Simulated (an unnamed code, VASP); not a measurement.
## Ti2SnC: VASP beside the unnamed code

Aim: how closely do two programs agree when they are given the same cell, functional and k mesh? The structure shown comes from an earlier run, which isn't shown and may have moved the atoms alone.

Program: the unnamed code. Level of theory: plane waves, with VASP 6.6.1 beside it; LDA. Results are calculated unless marked as measured.

## Step 1: Set-up

Symmetry: P6_3/mmc, No. 194, hexagonal system. The conventional cell has a = 3.123 Å, b = 3.123 Å, c = 13.444 Å, α = 90.00°, β = 90.00°, γ = 120.00°. Ti has 3 C at 2.11 Å and 3 Ti at 2.83 Å and 3 Sn at 2.90 Å nearest. Sn has 6 Ti at 2.90 Å and 6 Sn at 3.12 Å nearest. Nearest to C lie 6 Ti at 2.11 Å. Farther neighbours are not listed.

## Step 2: unnamed code: elastic constants, LDA

The unnamed code runs on its default PAW (the set named soft_2) files.

Elastic constants are differences of stresses under small strains, so they test the stress and the mesh.

File input.yaml:

```yaml
crystal:
  lattice:
    - [3.122797225, 0.0, 0.0]
    - [-1.5613986125, 2.7044217277, 0.0]
    - [0.0, 0.0, 13.4443681522]
  atoms:
    - { symbol: Ti, position: [0.3333333333, 0.6666666667, 0.0809798459] }
    - { symbol: Ti, position: [0.3333333333, 0.6666666667, 0.4190201541] }
    - { symbol: Ti, position: [0.6666666667, 0.3333333333, 0.5809798459] }
    - { symbol: Ti, position: [0.6666666667, 0.3333333333, 0.9190201541] }
    - { symbol: Sn, position: [0.3333333333, 0.6666666667, 0.75] }
    - { symbol: Sn, position: [0.6666666667, 0.3333333333, 0.25] }
    - { symbol: C, position: [0.0, 0.0, 0.0] }
    - { symbol: C, position: [0.0, 0.0, 0.5] }
kpoints:
  mp_grid: { grid: [6, 6, 2] }
hamiltonian:
  xc: lda
scf:
  occupations: { method: gaussian, width: 0.1 }
output:
  forces: true
  stress: true
  eigenvalues: true
elastic:
  mode: relaxed_ion
  stencil: two_point
```

Run with:

```console
$ dft run input.yaml --threads 8 --pin off --max-ram 16384MiB --backend cpu --events-out ev --progress --plain --runs-dir out
```

Numbers of over 12 decimals in the logs are rounded to 6 here.

What it wrote:

```text
Engine: dft, aarch64-unknown-linux-gnu
Pseudopotentials: kind: paw
Pseudopotential: Ti, paw, valence charge 12, recommended cutoff 420 eV (normal), Ti.paw
Pseudopotential: Sn, paw, valence charge 14, recommended cutoff 420 eV (normal), Sn.paw
Pseudopotential: C, paw, valence charge 4, recommended cutoff 420 eV (normal), C.paw
Functional definition: SPW92
  exchange = slater_x
  correlation = pw_c
Crystal: 8 atoms, lattice volume = 113.543 Å³
Basis set: ecut = 420 eV, 2193 PW (Γ)
Bands: 51, of which v1, the nominal top of the filled ones, is band 42 counted from 1 (41 counted from 0)
Symmetry: 24 space group operations
Space group: P63/mmc (ITA 194), of the structure as read, at distance tolerance 4.8e-5 Å
k-points: 14 of 72
Non-local potential: Ti, projectors of the file, l = 0: 3, l = 1: 2, l = 2: 3, l = 3: 1
Non-local potential: Sn, projectors of the file, l = 0: 2, l = 1: 2, l = 2: 2, l = 3: 2
Non-local potential: C, projectors of the file, l = 0: 2, l = 1: 2, l = 2: 1
PAW form: soft (Blöchl's): semilocal exchange-correlation on the pseudo side does not see the compensation charge
PAW frozen core: Ti, regenerated for the run's functional, and the local potential with it (the file was generated under x = pbe(κ = 0.804, μ = 0.219515), c = pbe(β = 0.066725))
PAW frozen core: Sn, regenerated for the run's functional, and the local potential with it (the file was generated under x = pbe(κ = 0.804, μ = 0.219515), c = pbe(β = 0.066725))
PAW frozen core: C, regenerated for the run's functional, and the local potential with it (the file was generated under x = pbe(κ = 0.804, μ = 0.219515), c = pbe(β = 0.066725))
PAW one-centre angular grid: Ti, 590 points (default); XC on 64 Gauss nodes
PAW one-centre angular grid: Sn, 590 points (default); XC on 64 Gauss nodes
PAW one-centre angular grid: C, 110 points (default); XC on 64 Gauss nodes
Initial density: superposition of atomic densities (neutral atoms: chi_scale 0, normalization atom), corrected by the library's trained network
Initial wavefunctions: pseudopotential atomic-orbital guess
Functional: x = slater, c = lda
SCF iter   1: F=—  HF=-22052.907262 eV  |F-HF|=—  |Δ(HF+E_count)|=         —  Δρ=8.17e-3  dr2=8.06e-2  ethr=1.77e-3  ⟨swp⟩=6.4  Hψ=2883  notcnv=0
preconditioner: auto → Resta (q_TF=auto, 2.595 Å⁻¹)  ε∞=5.1  [insulator: Δε(μ)=0.125 eV  Ē_g=12.402 eV  σ=0.100 eV  W_gap=0.56  n_scr=40 (ndim 8)  ℏωp=25.1 eV  f_vac=0.000  D(μ)=2.85/eV (n_scr^D=8)  ε∞_Penn≈5.1]
SCF iter   2: F=—  HF=-22052.892036 eV  |F-HF|=—  |Δ(HF+E_count)|=   1.52e-2  Δρ=4.07e-3  dr2=1.35e-2  ethr=9.60e-5  ⟨swp⟩=1.5  Hψ=838  notcnv=0
preconditioner: auto → Kerker (q_TF=auto, 2.595 Å⁻¹)  [metal: Δε(μ)=0.112 eV  Ē_g=12.469 eV  σ=0.100 eV  W_gap=0.48  n_scr=40 (ndim 8)  ℏωp=25.1 eV  f_vac=0.000  D(μ)=2.83/eV (n_scr^D=8)]
SCF iter   3: F=—  HF=-22052.889185 eV  |F-HF|=—  |Δ(HF+E_count)|=   2.85e-3  Δρ=1.05e-3  dr2=9.60e-4  ethr=1.61e-5  ⟨swp⟩=2.1  Hψ=859  notcnv=0
SCF iter   4: F=—  HF=-22052.889002 eV  |F-HF|=—  |Δ(HF+E_count)|=   1.83e-4  Δρ=2.84e-4  dr2=1.05e-4  ethr=1.14e-6  ⟨swp⟩=2.0  Hψ=887  notcnv=0
SCF iter   5: F=—  HF=-22052.888981 eV  |F-HF|=—  |Δ(HF+E_count)|=   2.07e-5  Δρ=8.04e-5  dr2=1.17e-5  ethr=1.25e-7  ⟨swp⟩=2.0  Hψ=809  notcnv=0
SCF iter   6: F=—  HF=-22052.888980 eV  |F-HF|=—  |Δ(HF+E_count)|=   8.74e-7  Δρ=1.36e-5  dr2=2.64e-7  ethr=1.39e-8  ⟨swp⟩=2.0  Hψ=1021  notcnv=0
SCF iter   7: F=—  HF=-22052.888975 eV  |F-HF|=—  |Δ(HF+E_count)|=   5.28e-6  Δρ=4.04e-6  dr2=2.17e-8  ethr=3.15e-10  ⟨swp⟩=2.3  Hψ=998  notcnv=0
SCF iter   8: F=—  HF=-22052.888975 eV  |F-HF|=—  |Δ(HF+E_count)|=   4.17e-9  Δρ=9.38e-7  dr2=1.46e-9  ethr=2.59e-11  ⟨swp⟩=2.0  Hψ=828  notcnv=0
SCF iter   9: F=—  HF=-22052.888975 eV  |F-HF|=—  |Δ(HF+E_count)|=  3.46e-10  Δρ=2.78e-7  dr2=1.33e-10  ethr=1.74e-12  ⟨swp⟩=2.0  Hψ=890  notcnv=0
SCF iter  10: F=—  HF=-22052.888975 eV  |F-HF|=—  |Δ(HF+E_count)|=  4.00e-11  Δρ=8.96e-8  dr2=8.50e-12  ethr=1.59e-13 (applied; sched 1.00e-12)  ⟨swp⟩=2.2  Hψ=1192  notcnv=0  defer=31
[...]
SCF 1 converged in 12 iterations: F = -22052.888975 eV  dr2 = 3.42e-14
  greatest PAW one-centre occupation: 0.999 electrons in one spin orbital (limit 2), on the Ti atom at site 3 (counted from 0), in its partial waves of l = 0
Crystal: 8 atoms, lattice volume = 113.315 Å³
Symmetry: 8 space group operations
k-points: 26 of 72
Initial density: handed on by an earlier stage of this run
[...]
SCF 27 converged in 12 iterations: F = -22052.888801 eV  dr2 = 3.35e-18
relax step   4: F+E_penalty+E_count = -22052.88880075 eV  Δ(F+E_penalty+E_count) = -1.684e-8 eV  max|allowed force component| = 1.053e-5 eV/Å  Δτ_max = 0.0001 Å  (12 SCF iters, accepted)
[...]
SCF iter   1: F=—  HF=-22052.888801 eV  |F-HF|=—  |Δ(HF+E_count)|=         —  Δρ=9.70e-11  dr2=9.62e-18  ethr=1.00e-12  ⟨swp⟩=4.1  Hψ=6298  notcnv=0
iter 2 did not close the SCF: its close was put off for the readings that it lacked (scf_convergence_deferred on its scf_iter line)
SCF iter   2: F=-22052.888801 eV  HF=-22052.888801 eV  |F-HF|=7.28e-12  |Δ(HF+E_count)|=  7.28e-12  Δρ=4.27e-11  dr2=1.15e-18  ethr=1.19e-16 (applied; sched 1.00e-12)  ⟨swp⟩=3.0  Hψ=2577  notcnv=0  defer=1
iter 3 did not close the SCF: its close was put off for the readings that it lacked (scf_convergence_deferred on its scf_iter line)
SCF iter   3: F=-22052.888801 eV  HF=-22052.888801 eV  |F-HF|=7.28e-12  |Δ(HF+E_count)|=  1.46e-11  Δρ=3.00e-11  dr2=5.72e-19  ethr=1.19e-16 (applied; sched 1.00e-12)  ⟨swp⟩=1.0  Hψ=1327  notcnv=0
iter 4 did not close the SCF: its close was put off for the readings that it lacked (scf_convergence_deferred on its scf_iter line)
SCF iter   4: F=-22052.888801 eV  HF=-22052.888801 eV  |F-HF|=7.28e-12  |Δ(HF+E_count)|=  7.28e-12  Δρ=1.20e-11  dr2=1.25e-19  ethr=1.19e-16 (applied; sched 1.00e-12)  ⟨swp⟩=1.0  Hψ=1326  notcnv=0
iter 5 did not close the SCF: its close was put off for the readings that it lacked (scf_convergence_deferred on its scf_iter line)
SCF iter   5: F=-22052.888801 eV  HF=-22052.888801 eV  |F-HF|=7.28e-12  |Δ(HF+E_count)|=    0.00e0  Δρ=5.01e-12  dr2=1.30e-20  ethr=1.19e-16 (applied; sched 1.00e-12)  ⟨swp⟩=1.0  Hψ=1326  notcnv=0
SCF iter   6: F=-22052.888801 eV  HF=-22052.888801 eV  |F-HF|=0.00e0  |Δ(HF+E_count)|=    0.00e0  Δρ=4.93e-12  dr2=2.22e-20  ethr=1.00e-12  ⟨swp⟩=1.1  Hψ=2760  notcnv=0
SCF 28 converged in 6 iterations: F = -22052.888801 eV  dr2 = 2.22e-20
SCF converged after 12 iterations
Free energy (F): -22052.888975 eV
Harris-Foulkes:  -22052.888975 eV  (|F-HF|=1.09e-11)
Internal energy: -22052.874711 eV  (E = F + TS)
E sigma→0 (E₀):  -22052.881843 eV
Entropy (-TS):   -0.014264 eV (-1.783 meV/atom)
Fermi energy:    14.896555 eV
--- Per-component energies (eV) ---
  E_band       = -557.150197
  E_kinetic    = 1660.623395
  E_local      = -4525.289165  (includes V_loc(G=0)·N_el)
  E_nonlocal   = 44.487294
  E_hartree    = 2246.401406
  E_xc         = -1249.989693
  E_vxc        = -815.518774  (∫ρ·V_xc dr)
  E_paw        = -12170.428782  (= ΣΔE_a)
  E_vpaw       = -1414.256190  (= ΣTr[D̂ρ^β])
  E_aug_tail   = 0.000425  (compensation charges beyond the density's cutoff)
  E_ewald      = -8060.958853
  E_core_change = 2.279263  (= ΣΔE_core)
  E_smearing   = -0.014264  (= −TS)
  E_closure    = 0.000000  (closes the sum)
  Σ components = -22052.888975   (vs F -22052.888975, Δ=0.00e0)
--- Forces (eV/Å), atoms counted from 1 ---
  atom   1  Ti    -0.00000000     0.00000000    -0.00001343
  atom   2  Ti     0.00000000     0.00000000     0.00001343
  atom   3  Ti     0.00000000    -0.00000000    -0.00001343
  atom   4  Ti     0.00000000    -0.00000000     0.00001343
  atom   5  Sn     0.00000000     0.00000000     0.00000000
  atom   6  Sn     0.00000000    -0.00000000     0.00000000
  atom   7  C     -0.00000000    -0.00000000     0.00000000
  atom   8  C     -0.00000000    -0.00000000     0.00000000
  max |Σ_I F_I| component: 7.86e-17 eV/Å
--- Stress (GPa, compression-positive) ---
       -0.000046       0.000000       0.000000
        0.000000      -0.000046       0.000000
        0.000000       0.000000       0.000149
  P = ⅓ Tr σ = 0.0000 GPa (0.000 kbar)
--- Band table (eV; the first three rows and the last of 14) ---
  k-point 0: bands = [... 38 lower, 15.2018, 15.2018, 15.2105, 15.2105, 15.3065, 15.4650, 16.1691, 16.1691, ... 5 higher]
  k-point 1: bands = [... 38 lower, 15.2063, 15.2063, 15.2063, 15.2063, 15.3928, 15.3928, 16.2452, 16.2452, ... 5 higher]
  k-point 2: bands = [... 38 lower, 14.5234, 14.6009, 14.9971, 15.2974, 15.3951, 15.4468, 15.4842, 15.9761, ... 5 higher]
  k-point 13: bands = [... 38 lower, 12.3169, 12.3169, 12.9634, 12.9634, 14.8068, 14.8068, 15.5915, 15.5915, ... 5 higher]
--- Elastic constants: 3 strain directions × 2 members + reference (group order 24) ---
  dense FFT box of the reference and of every strained cell: 24×24×96
  strains applied: 11, 33, 23; error gains: componentwise 1.00 (the most a stress slope's error grows in a printed constant), spectral 1.41 (1 for all six strains in a standard setting)
  C = ∂σ_k/∂η_j (tension-positive GPa; Voigt order 11 22 33 23 13 12):
       300.429     92.756     86.979      0.000      0.000      0.000
        92.756    300.429     86.979      0.000      0.000      0.000
        86.882     86.882    291.086      0.000      0.000      0.000
         0.000      0.000      0.000    114.202      0.000      0.000
         0.000      0.000      0.000     -0.000    114.202      0.000
         0.000     -0.000      0.000      0.000      0.000    103.836
  reference stress σ⁰ (GPa):      0.000      0.000     -0.000     -0.000     -0.000     -0.000
  C* (energy form; C + prestress term) asymmetry max|C*_kj − C*_jk| = 9.773e-2 GPa — a small one proves nothing (zero by symmetry where the batch's group is 432, −43m or m−3m); a large one is finite-difference/SCF noise where every solve meets its electron count
  moduli (Voigt/Reuss/Hill, GPa): K = 158.35/158.27/158.31   G = 108.14/107.90/108.02   E = 264.01   ν = 0.222
  mechanically stable: yes (min eigenvalue of sym C = 103.84 GPa)
  strain η (Voigt 11):  stress-route row diagonal C_11 = 300.43 GPa, energy-path curvature d²(F+E_count+ΔE)/dδ²/Ω₀ = 300.45 GPa
         δ    σ_11 (GPa)             F (eV)   n_scf  n_hpsi   n_pw
    -2.000e-3      -0.6046      -22052.8885143       6   16350   2240   relax 5 steps, max|allowed force component| 6.64e-7 eV/Å
     2.000e-3       0.5971      -22052.8885245       6   16380   2248   relax 3 steps, max|allowed force component| 1.94e-5 eV/Å
  strain η (Voigt 33):  stress-route row diagonal C_33 = 291.09 GPa, energy-path curvature d²(F+E_count+ΔE)/dδ²/Ω₀ = 291.07 GPa
         δ    σ_33 (GPa)             F (eV)   n_scf  n_hpsi   n_pw
    -2.000e-3      -0.5866      -22052.8884845       6    8439   2248   relax 3 steps, max|allowed force component| 1.65e-5 eV/Å
     2.000e-3       0.5777      -22052.8885746       6    8634   2248   relax 3 steps, max|allowed force component| 1.92e-6 eV/Å
  strain η (Voigt 23):  stress-route row diagonal C_44 = 114.20 GPa, energy-path curvature d²(F+E_count+ΔE)/dδ²/Ω₀ = 114.23 GPa
         δ    σ_23 (GPa)             F (eV)   n_scf  n_hpsi   n_pw
    -2.000e-3      -0.2284      -22052.8888008       6   16227   2248   relax 3 steps, max|allowed force component| 4.55e-5 eV/Å
     2.000e-3       0.2284      -22052.8888008       6   16406   2248   relax 4 steps, max|allowed force component| 1.05e-5 eV/Å
```

Run time: 26 s. Hardware: 8 threads of Arm Neoverse V2, shared host; peak memory 0.71 GiB.

In the SCF lines HF is the Harris–Foulkes energy and dr2 the Hartree energy of the density residual, in eV; the loop may stop once dr2 is under the threshold and the program's other checks hold. Hψ counts applications of the Hamiltonian.

(Part 1 of 2 ends here.)

[Lines on the potential files, build, host, timing and source positions are cut from VASP's logs without a mark.]

[Logs are printed without paths, hosts, clocks, repeated set-up lines and the standing remarks that a program may print on its own settings, such as how far it seeks lower states.]

[Hosts, paths, dates, database ids (printed as entryN), source tags and the programs' standing remarks are cut or masked in the printed files.]

[VASP runs that did not converge can be left out without a line of their own.]
